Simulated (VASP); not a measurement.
# YHSe (P-6m2) in VASP: further runs

YHSe is run at these levels: r2SCAN; tasks: single point.

All numbers are computed with VASP 6.6.1; they aren't measurements. Logs are shortened: lines on timing, memory, paths and dates and some standing lists are left out, and cuts for length are marked.

## 1. The cell of the first run

Symmetry: P-6m2, No. 187, hexagonal system. The conventional cell has a = 3.820 Å, b = 3.820 Å, c = 3.926 Å, α = 90.00°, β = 90.00°, γ = 120.00°. Y (site symmetry -6m2) has 3 H at 2.21 Å and 6 Se at 2.95 Å within 3.0 Å. H (site symmetry -6m2) has 3 Y at 2.21 Å and 6 Se at 2.95 Å within 3.0 Å. Within 4.0 Å of Se (site symmetry -6m2) lie 6 Y at 2.95 Å and 6 H at 2.95 Å and 8 Se at 3.82 to 3.93 Å.

## 2. Single point, r2SCAN (in-plane strain -0.005, then relaxed in part)

File POSCAR:

```
YHSe
1.0
    3.8197195370      0.0000000000      0.0000000000
   -1.9098597685      3.3079741544      0.0000000000
    0.0000000000      0.0000000000      3.9261734431
Y H Se
1 1 1
Direct
    0.0000000000      0.0000000000      0.0000000000
    0.3333333333      0.6666666667      0.0000000000
    0.6666666667      0.3333333333      0.5000000000
```

File INCAR.step1:

```
SYSTEM = YHSe
PREC = Accurate ; ENCUT = 550
ISMEAR = 0 ; SIGMA = 0.01
LREAL = .FALSE. ; LASPH = .TRUE.
NELM = 120 ; NBANDS = 16
GGA = PE ; ALGO = Normal
EDIFF = 1E-5 ; LWAVE = .TRUE.
LCHARG = .FALSE. ; GGA_COMPAT = .FALSE.
```

File INCAR.step2:

```
SYSTEM = YHSe
PREC = Accurate ; ENCUT = 550
EDIFF = 1E-6 ; ISMEAR = 0
SIGMA = 0.01 ; LREAL = .FALSE.
LASPH = .TRUE. ; NELM = 120
ALGO = Normal ; ISIF = 2
LWAVE = .FALSE. ; LCHARG = .TRUE.
METAGGA = R2SCAN ; LMIXTAU = .TRUE.
LELF = .TRUE. ; LVHAR = .TRUE.
NBANDS = 16 ; ISTART = 1
GGA_COMPAT = .FALSE.
```

File KPOINTS:

```
regular mesh
0
G
  8 8 6
  0 0 0
```

Potentials or basis: VASP PAW PBE potentials, release 64 (Y_sv, H, Se).

The run is started by

```console
$ cat potpaw_PBE.64/Y_sv/POTCAR potpaw_PBE.64/H/POTCAR potpaw_PBE.64/Se/POTCAR > POTCAR
$ cp INCAR.step1 INCAR
$ mpirun -np 1 vasp_std > vasp.out
$ cp INCAR.step2 INCAR
$ mpirun -np 1 vasp_std > vasp.out
```

OUTCAR:

```text
SYSTEM = YHSe
   PREC = Accurate
   ENCUT = 550
   EDIFF = 1E-6
   ISMEAR = 0
   LREAL = .FALSE.
   LASPH = .TRUE.
   NELM = 120
   ISIF = 2
   METAGGA = R2SCAN
   ISTART = 1

 ion  position               nearest neighbor table
   1  0.000  0.000  0.000-   2 2.21   2 2.21   2 2.21   3 2.95   3 2.95   3 2.95   3 2.95   3 2.95
                             3 2.95
   2  0.333  0.667  0.000-   1 2.21   1 2.21   1 2.21
   3  0.667  0.333  0.500-   1 2.95   1 2.95   1 2.95   1 2.95   1 2.95   1 2.95

  LATTYP: Found a hexagonal cell.
 ALAT       =     3.8197195370
 C/A-ratio  =     1.0278695609

  Lattice vectors:

 A1 = (   3.8197195370,   0.0000000000,   0.0000000000)
 A2 = (  -1.9098597685,   3.3079741544,   0.0000000000)
 A3 = (   0.0000000000,   0.0000000000,   3.9261734431)

Analysis of symmetry for initial positions (statically):
=====================================================================
 Subroutine PRICEL returns:
 Original cell was already a primitive cell.

 Routine SETGRP: Setting up the symmetry group for a
 hexagonal supercell.

 Subroutine GETGRP returns: Found 12 space group operations
 (whereof 12 operations were pure point group operations)
 out of a pool of 24 trial point group operations.

The static configuration has the point symmetry D_3h.

Analysis of symmetry for dynamics (positions and initial velocities):
=====================================================================
 Subroutine PRICEL returns:
 Original cell was already a primitive cell.

 Routine SETGRP: Setting up the symmetry group for a
 hexagonal supercell.

 Subroutine GETGRP returns: Found 12 space group operations
 (whereof 12 operations were pure point group operations)
 out of a pool of 24 trial point group operations.

The dynamic configuration has the point symmetry D_3h.

 Subroutine INISYM returns: Found 12 space group operations
 (whereof 12 operations are pure point group operations),
 and found     1 'primitive' translations

----------------------------------------------------------------------------------------

                                     Primitive cell

  volume of cell :      49.6093

  direct lattice vectors                    reciprocal lattice vectors
     3.819719537  0.000000000  0.000000000     0.261799326  0.151149911  0.000000000
    -1.909859769  3.307974154  0.000000000     0.000000000  0.302299823  0.000000000
     0.000000000  0.000000000  3.926173443     0.000000000  0.000000000  0.254700923

  length of vectors
     3.819719537  3.819719537  3.926173443     0.302299823  0.302299823  0.254700923

  position of ions in fractional coordinates (direct lattice)
     0.000000000  0.000000000  0.000000000
     0.333333333  0.666666667  0.000000000
     0.666666667  0.333333333  0.500000000

  ion indices of the primitive-cell ions
   primitive index   ion index
                 1           1
                 2           2
                 3           3

----------------------------------------------------------------------------------------

 KPOINTS: regular mesh

Automatic generation of k-mesh.
 Grid dimensions read from file:
 generate k-points for:    8    8    6

 Generating k-lattice:

  Cartesian coordinates                     Fractional coordinates (reciprocal lattice)
     0.032724916  0.018893739  0.000000000     0.125000000  0.000000000  0.000000000
     0.000000000  0.037787478  0.000000000     0.000000000  0.125000000  0.000000000
     0.000000000  0.000000000  0.042450154     0.000000000  0.000000000  0.166666667

  Length of vectors
     0.037787478  0.037787478  0.042450154

  Shift w.r.t. Gamma in fractional coordinates (k-lattice)
     0.000000000  0.000000000  0.000000000

 Subroutine IBZKPT returns following result:
 ===========================================

 Found     40 irreducible k-points:

 Following reciprocal coordinates:
            Coordinates               Weight
  0.000000  0.000000  0.000000      1.000000
  0.125000 -0.000000  0.000000      6.000000
  0.250000 -0.000000  0.000000      6.000000
  0.375000 -0.000000  0.000000      6.000000
  0.500000 -0.000000  0.000000      3.000000
  0.125000  0.125000  0.000000      6.000000
[... 16 lines left out ...]
  0.250000 -0.000000  0.333333     12.000000
  0.375000 -0.000000  0.333333     12.000000
 [... further k-points ...]
   k-points           NKPTS =     40   k-points in BZ     NKDIM =     40   number of bands    NBANDS=     16
   number of dos      NEDOS =    301   number of ions     NIONS =      3
   total plane-waves  NPLWV =  27000
   dimension x,y,z NGX =    30 NGY =   30 NGZ =   30
   dimension x,y,z NGXF=    60 NGYF=   60 NGZF=   60
   ions per type =               1   1   1
   NGX,Y,Z   is equivalent  to a cutoff of  13.06, 13.06, 12.70 a.u.
   NGXF,Y,Z  is equivalent  to a cutoff of  26.11, 26.11, 25.41 a.u.
 SYSTEM =  YHSe
   PREC   = accura    normal or accurate (medium, high low for compatibility)
   ISTART =      1    job   : 0-new  1-cont  2-samecut
   ICHARG =      0    charge: 1-file 2-atom 10-const
   ISPIN  =      1    spin polarized calculation?
   LNONCOLLINEAR =      F non collinear calculations
   LSORBIT =      F    spin-orbit coupling
   LASPH  =      T    aspherical Exc in radial PAW
   ENCUT  =  550.0 eV  40.42 Ry    6.36 a.u.   7.30  7.30  7.51*2*pi/ulx,y,z
   NELM   =    120;   NELMIN=  2; NELMDL=  0     # of ELM steps
   EDIFF  = 0.1E-05   stopping-criterion for ELM
   LREAL  =      F    real-space projection
   EDIFFG = 0.1E-04   stopping-criterion for IOM
   NSW    =      0    number of steps for IOM
   IBRION =     -1    ionic relax: 0-MD 1-quasi-New 2-CG
   NFREE  =      0    steps in history (QN), initial steepest desc. (CG)
   ISIF   =      2    stress and relaxation
   ISYM   =      2    0-nonsym 1-usesym 2-fastsym
   POTIM  = 0.5000    time-step for ionic-motion
   TEBEG  =    0.0;   TEEND  =   0.0 temperature during run
   PSTRESS=    0.0 pullay stress
   NELECT =      18.0000    total number of electrons
   NUPDOWN=      -1.0000    fix difference up-down
   EMIN   =  10.00;   EMAX   =-10.00  energy-range for DOS
   EFERMI =   0.00;   METHOD = LEGACY
   ISMEAR =     0;   SIGMA  =   0.01  broadening in eV -4-tet -1-fermi 0-gaus
   EFERMI_NEDOS =   21; number of points for ismear=-14 and -15
   IALGO  =     38    algorithm
   IMIX   =      4    mixing-type and parameters
     AMIX     =   0.40;   BMIX     =  1.00
     AMIX_MAG =   1.60;   BMIX_MAG =  1.00
  volume/ion in A,a.u.               =      16.54       111.59
  Fermi-wavevector in a.u.,A,eV,Ry     =   1.167646  2.206532 18.550155  1.363398
  Thomas-Fermi vector in A             =   2.304144
   LORBIT       =      0    0 simple, 1 ext, 2 COOP (PROOUT), +10 PAW based schemes
   METAGGA = R2SCAN    functional components
   LHFCALC =     F    Hartree Fock is set to
   AEXX    =    0.0000 exact exchange contribution
   IVDW    =     0    specifies the selected vdW correction
   LEPSILON=     F    determine dielectric tensor
   LRPA    =     F    only Hartree local field effects (RPA)
 non-spin polarized calculation
 Gauss-broadening in eV      SIGMA  =   0.01
  energy-cutoff  :      550.00
  volume of cell :       49.61
 maximum number of plane-waves:      1509
 NGX is ok and might be reduce to    30
   NGX = 15   NGY = 15   NGZ = 15

 number of electron      18.0000003 magnetization

 Free energy of the ion-electron system (eV)
  ---------------------------------------------------
  ext. energy  EPLUGINS =         0.00000000
  ---------------------------------------------------
  free energy    TOTEN  =       -43.05660205 eV

  energy without entropy =      -43.05660205  energy(sigma->0) =      -43.05660205

 E-fermi :   3.7421     XC(G=0): -10.7793

 val. band max:        3.6992578554   @ k =   0.0000   0.0000   0.5000
 cond. band min:       5.8509955423   @ k =   0.0000   0.0000   0.0000
 fundamental gap:      2.1517376869
 Fermi energy:         3.7420995707

 k-point     1 :       0.0000    0.0000    0.0000
  band No.  band energies     occupation
      1     -39.6962      2.00000
      2     -19.0223      2.00000
      3     -18.9089      2.00000
      4     -18.9089      2.00000
      5      -9.7984      2.00000
      6       0.1461      2.00000
[... 8 lines left out ...]
     15      11.6273      0.00000
     16      13.5525      0.00000

 k-point     2 :       0.1250   -0.0000    0.0000
  band No.  band energies     occupation
      1     -39.6926      2.00000
      2     -19.0155      2.00000
      3     -18.9617      2.00000
      4     -18.9188      2.00000
      5      -9.6647      2.00000
      6      -0.0412      2.00000
[... 8 lines left out ...]
     15      12.1153      0.00000
     16      13.6888      0.00000

 k-point     3 :       0.2500   -0.0000    0.0000
  band No.  band energies     occupation
      1     -39.6841      2.00000
      2     -19.0854      2.00000
      3     -18.9991      2.00000
      4     -18.9425      2.00000
      5      -9.3309      2.00000
      6      -0.6628      2.00000
[... 8 lines left out ...]
     15      12.3210      0.00000
     16      14.0749      0.00000

 k-point     4 :       0.3750   -0.0000    0.0000
  band No.  band energies     occupation
      1     -39.6756      2.00000
      2     -19.2044      2.00000
      3     -18.9825      2.00000
      4     -18.9660      2.00000
      5      -8.9762      2.00000
      6      -1.3018      2.00000
[... 8 lines left out ...]
     15      11.6604      0.00000
     16      14.5092      0.00000

 k-point     5 :       0.5000   -0.0000    0.0000
  band No.  band energies     occupation
      1     -39.6720      2.00000
      2     -19.2524      2.00000
      3     -18.9757      2.00000
      4     -18.9757      2.00000
      5      -8.8213      2.00000
      6      -1.5553      2.00000
[... 8 lines left out ...]
     15      10.7864      0.00000
     16      15.0667      0.00000

 k-point     6 :       0.1250    0.1250    0.0000
  band No.  band energies     occupation
      1     -39.6866      2.00000
      2     -19.0437      2.00000
      3     -19.0039      2.00000
      4     -18.9417      2.00000
      5      -9.4307      2.00000
      6      -0.4438      2.00000
[... 8 lines left out ...]
     15      12.5471      0.00000
     16      13.7714      0.00000
[... 267 lines left out ...]
 k-point    21 :       0.0000    0.0000    0.3333
  band No.  band energies     occupation
      1     -39.6899      2.00000
      2     -19.1814      2.00000
      3     -18.8975      2.00000
      4     -18.8975      2.00000
      5      -9.1876      2.00000
      6      -2.0311      2.00000
[... 8 lines left out ...]
     15      11.6363      0.00000
     16      15.2803      0.00000

 k-point    22 :       0.1250   -0.0000    0.3333
  band No.  band energies     occupation
      1     -39.6864      2.00000
      2     -19.1686      2.00000
      3     -18.9450      2.00000
      4     -18.9068      2.00000
      5      -9.1331      2.00000
      6      -1.8110      2.00000
[... 8 lines left out ...]
     15      12.4222      0.00000
     16      13.6840      0.00000

 k-point    23 :       0.2500   -0.0000    0.3333
  band No.  band energies     occupation
      1     -39.6781      2.00000
      2     -19.1381      2.00000
      3     -19.0566      2.00000
      4     -18.9292      2.00000
      5      -9.0001      2.00000
      6      -1.2544      2.00000
[... 8 lines left out ...]
     15      12.0628      0.00000
     16      14.0280      0.00000

 k-point    24 :       0.3750   -0.0000    0.3333
  band No.  band energies     occupation
      1     -39.6698      2.00000
      2     -19.1694      2.00000
      3     -19.1027      2.00000
      4     -18.9515      2.00000
      5      -8.8635      2.00000
      6      -0.7907      2.00000
[... 8 lines left out ...]
     15      11.6572      0.00000
     16      13.5463      0.00000

 [... further k-points ...]

------------------------ aborting loop because EDIFF is reached ----------------------------------------

  FORCE on cell =-STRESS in cart. coord.  units (eV):
  Direction    XX          YY          ZZ          XY          YZ          ZX
  --------------------------------------------------------------------------------------
  -------------------------------------------------------------------------------------
  Total        0.3384794      0.3384794     -0.0052052     -0.0000000     -0.0000000     -0.0000000
  in kB       10.9315005     10.9315005     -0.1681079     -0.0000000     -0.0000000     -0.0000000
  external PRESSURE =       7.2316310 kB  Pullay stress =       0.0000000 kB

 VOLUME and BASIS-vectors are now :
 -----------------------------------------------------------------------------
  energy-cutoff  :      550.00
  volume of cell :       49.61
      direct lattice vectors                 reciprocal lattice vectors
     3.819719537  0.000000000  0.000000000     0.261799326  0.151149911  0.000000000
    -1.909859769  3.307974154  0.000000000     0.000000000  0.302299823  0.000000000
     0.000000000  0.000000000  3.926173443     0.000000000  0.000000000  0.254700923

 POSITION                                       TOTAL-FORCE (eV/Angst)
 -----------------------------------------------------------------------------------
      0.00000      0.00000      0.00000         0.000000     -0.000000      0.000000
     -0.00000      2.20532      0.00000         0.000000     -0.000000      0.000000
      1.90986      1.10266      1.96309        -0.000000      0.000000      0.000000
 -----------------------------------------------------------------------------------
    total drift:                               -0.000000      0.000000      0.000000

  FREE ENERGIE OF THE ION-ELECTRON SYSTEM (eV)
  ---------------------------------------------------
  free  energy   TOTEN  =       -43.0566020540 eV

  energy  without entropy=      -43.0566020540  energy(sigma->0) =      -43.05660205
```

Run time: 4 min. Hardware: 1 thread of Intel Xeon 8481C, shared host; peak memory 0.21 GiB.

Results:

```
Free energy            : -43.0566 eV
Pressure               : 0.7 GPa
Band gap on the k mesh : 2.15 eV (least direct gap 2.37 eV)
```

Stress tensor (GPa, compression positive):
```
 1.09  0.00  0.00
 0.00  1.09  0.00
 0.00  0.00 -0.02
```

Levels at points of the mesh, in eV from the valence-band top:
```tsv
k point	band 6	band 7	band 8	band 9	band 10	band 11	band 12	band 13
(0.00, 0.00, 0.00)	-3.55	-1.64	-1.34	-1.34	2.15	4.37	4.37	4.63
(0.50, 0.00, 0.00)	-5.25	-2.32	-2.03	-1.31	3.28	3.94	5.07	5.11
(0.00, 0.00, 0.50)	-6.28	-0.97	-0.97	0.00	2.37	2.37	4.39	4.39
(0.50, 0.00, 0.50)	-3.81	-3.57	-3.19	-2.16	4.35	5.51	5.53	6.75
```

Caveat: the cell differs from its parent crystal (in-plane strain -0.005, then relaxed in part); the PAW data sets were made with another functional, which shifts forces and pressure a little. A k mesh can miss the band edges.

## 3. Single point, r2SCAN (in-plane strain -0.02, then relaxed in part)

File POSCAR:

```
YHSe
1.0
    3.7621358254      0.0000000000      0.0000000000
   -1.8810679127      3.2581051973      0.0000000000
    0.0000000000      0.0000000000      3.9486545735
Y H Se
1 1 1
Direct
    0.0000000000      0.0000000000      0.0000000000
    0.3333333333      0.6666666667      0.0000000000
    0.6666666667      0.3333333333      0.5000000000
```

File INCAR.step1:

```
SYSTEM = YHSe
  ALGO = Normal
  EDIFF = 1E-5
  ENCUT = 550
  GGA = PE
  GGA_COMPAT = .False.
  ISMEAR = 0
  LASPH = .True.
  LCHARG = .False.
  LREAL = .False.
  LWAVE = .True.
  NBANDS = 16
  NELM = 120
  PREC = Accurate
  SIGMA = 0.01
```

File INCAR.step2:

```
SYSTEM = YHSe
  ALGO = Normal
  EDIFF = 1E-6
  ENCUT = 550
  GGA_COMPAT = .False.
  ISIF = 2
  ISMEAR = 0
  ISTART = 1
  LASPH = .True.
  LCHARG = .False.
  LMIXTAU = .True.
  LREAL = .False.
  LWAVE = .False.
  METAGGA = R2SCAN
  NBANDS = 16
  NELM = 120
  PREC = Accurate
  SIGMA = 0.01
```

File KPOINTS:

```
k-points
0
Gamma
  8 8 6
  0 0 0
```

Potentials or basis: VASP PAW PBE potentials, release 64 (Y_sv, H, Se).

The run is started by

```console
$ cat potpaw_PBE.64/Y_sv/POTCAR potpaw_PBE.64/H/POTCAR potpaw_PBE.64/Se/POTCAR > POTCAR
$ cp INCAR.step1 INCAR
$ mpirun -np 1 vasp_std > vasp.out
$ cp INCAR.step2 INCAR
$ mpirun -np 1 vasp_std > vasp.out
```

It took 3 min on 1 thread of Intel Xeon 8481C, shared host; peak memory 0.21 GiB.

It converged, with:

```yaml
Free_energy: -43.0299 eV
Pressure: 3.1 GPa
Band_gap_on_the_k_mesh: 2.40 eV (least direct gap 2.45 eV)
```

Stress tensor (GPa, compression positive):
```
 4.66  0.00  0.00
 0.00  4.66  0.00
 0.00  0.00 -0.03
```

Levels at points of the mesh, in eV from the valence-band top:
| k point | band 5 | band 6 | band 7 | band 8 | band 9 | band 10 | band 11 | band 12 | band 13 | band 14 |
| --- | --- | --- | --- | --- | --- | --- | --- | --- | --- | --- |
| (0.00, 0.00, 0.00) | -13.51 | -3.66 | -1.69 | -1.17 | -1.17 | 2.40 | 4.47 | 4.47 | 4.78 | 4.78 |
| (0.50, 0.00, 0.00) | -12.44 | -5.27 | -2.40 | -2.08 | -1.16 | 3.34 | 4.04 | 5.16 | 5.29 | 5.74 |
| (0.00, 0.00, 0.50) | -12.63 | -6.35 | -0.79 | -0.79 | 0.00 | 2.45 | 2.45 | 4.60 | 4.60 | 5.82 |
| (0.50, 0.00, 0.50) | -12.46 | -3.83 | -3.59 | -3.16 | -2.04 | 4.51 | 5.57 | 5.76 | 7.08 | 7.30 |

Caveat: the cell differs from its parent crystal (in-plane strain -0.02, then relaxed in part); the cell stands under pressure; the PAW data sets were made with another functional, which shifts forces and pressure a little. A k mesh can miss the band edges.

(Continued in part 2 of 2.)
